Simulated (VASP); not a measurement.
## A VASP 6.6.1 single-point calculation on Cu$_{3}$N

INCAR

```
GGA = PE
ISIF = 2
LCHARG = .FALSE.
EDIFF = 1E-7
ENCUT = 520
NBANDS = 27
NELM = 61
LASPH = .TRUE.
SIGMA = 0.02
PREC = Accurate
IBRION = -1
LWAVE = .FALSE.
NSW = 0
LREAL = .FALSE.
ISMEAR = -1
```

KPOINTS

```
KPOINTS created by Atomic Simulation Environment
0
Gamma
3 3 3
0 0 0
```

POSCAR

```
Cu N
 1.0000000000000000
     7.5754900000000003    0.0000000000000000    0.0000000000000000
     0.0000000000000000    7.5754900000000003    0.0000000000000000
     0.0000000000000000    0.0000000000000000    7.5754900000000003
 Cu  N
   3   1
Cartesian
  3.7877450000000010  0.0000000000000000  0.0000000000000000
  0.0000000000000000  3.7877450000000010  0.0000000000000000
  0.0000000000000000  0.0000000000000000  3.7877450000000010
  0.0000000000000000  0.0000000000000000  0.0000000000000000
```

The recommended PBE PAW datasets give the neutral cell 38 valence electrons.

Command

```
mpirun -np 1 vasp_std
```

OSZICAR

```
N       E                     dE             d eps       ncg     rms          rms(c)
DAV:   1     0.231388087811E+03    0.23139E+03   -0.11743E+04   216   0.109E+03
DAV:   2     0.153525355102E+02   -0.21604E+03   -0.19091E+03   216   0.249E+02
DAV:   3    -0.327260543881E+01   -0.18625E+02   -0.16389E+02   352   0.645E+01
DAV:   4    -0.787459091868E+01   -0.46020E+01   -0.44539E+01   266   0.278E+01
DAV:   5    -0.804958993041E+01   -0.17500E+00   -0.17437E+00   293   0.710E+00    0.143E+01
DAV:   6    -0.244388584613E+02   -0.16389E+02   -0.84173E+01   359   0.425E+01    0.219E+01
DAV:   7    -0.513433543067E+01    0.19305E+02   -0.64392E+00   309   0.223E+01    0.155E+01
DAV:   8    -0.307790592652E+01    0.20564E+01   -0.12557E+01   260   0.399E+00    0.218E+00
DAV:   9    -0.316783350355E+01   -0.89928E-01   -0.50310E-01   265   0.235E+00    0.451E+00
DAV:  10    -0.524116291531E+01   -0.20733E+01   -0.82656E+00   252   0.713E+00    0.154E+01
...
DAV:  26    -0.300477494186E+01    0.12383E-02   -0.32396E-03   282   0.883E-02    0.187E-01
DAV:  27    -0.300459077304E+01    0.18417E-03   -0.33005E-04   344   0.507E-02    0.118E-01
DAV:  28    -0.300451265196E+01    0.78121E-04   -0.15801E-04   360   0.330E-02    0.694E-02
DAV:  29    -0.300448452907E+01    0.28123E-04   -0.55850E-05   300   0.149E-02    0.405E-02
DAV:  30    -0.300446817388E+01    0.16355E-04   -0.10046E-04   293   0.146E-02    0.287E-03
DAV:  31    -0.300446831585E+01   -0.14197E-06   -0.27843E-06   225   0.560E-03    0.195E-03
DAV:  32    -0.300446846674E+01   -0.15089E-06   -0.17984E-06   220   0.331E-03    0.383E-03
DAV:  33    -0.300446832796E+01    0.13878E-06   -0.13320E-06   205   0.306E-03    0.936E-04
DAV:  34    -0.300446831683E+01    0.11136E-07   -0.33242E-07   117   0.117E-03
   1 F= -.30044683E+01 E0= -.29928505E+01  d E =-.232356E-01
```

It converged. Results: gap between bands v and c on the k mesh -0.02 eV (bands overlap: a metal); least direct gap on the k mesh 0.00 eV; pressure -1.5 GPa. Band v is the last that the valence electrons fill when counted band by band, and c is the next.

Problem. Why shouldn't this run be trusted?

Solution. Cell typed in bohr. On sound settings PBE gives a gap of 0.62 eV on its mesh and a pressure of -11.2 GPa for the intended cell.

Run time: the VASP run behind this (4 atoms in its input) took 2.4 min of wall time on one MPI rank of Intel Xeon Platinum 8488C. The host was shared with other jobs, which can slow a run.
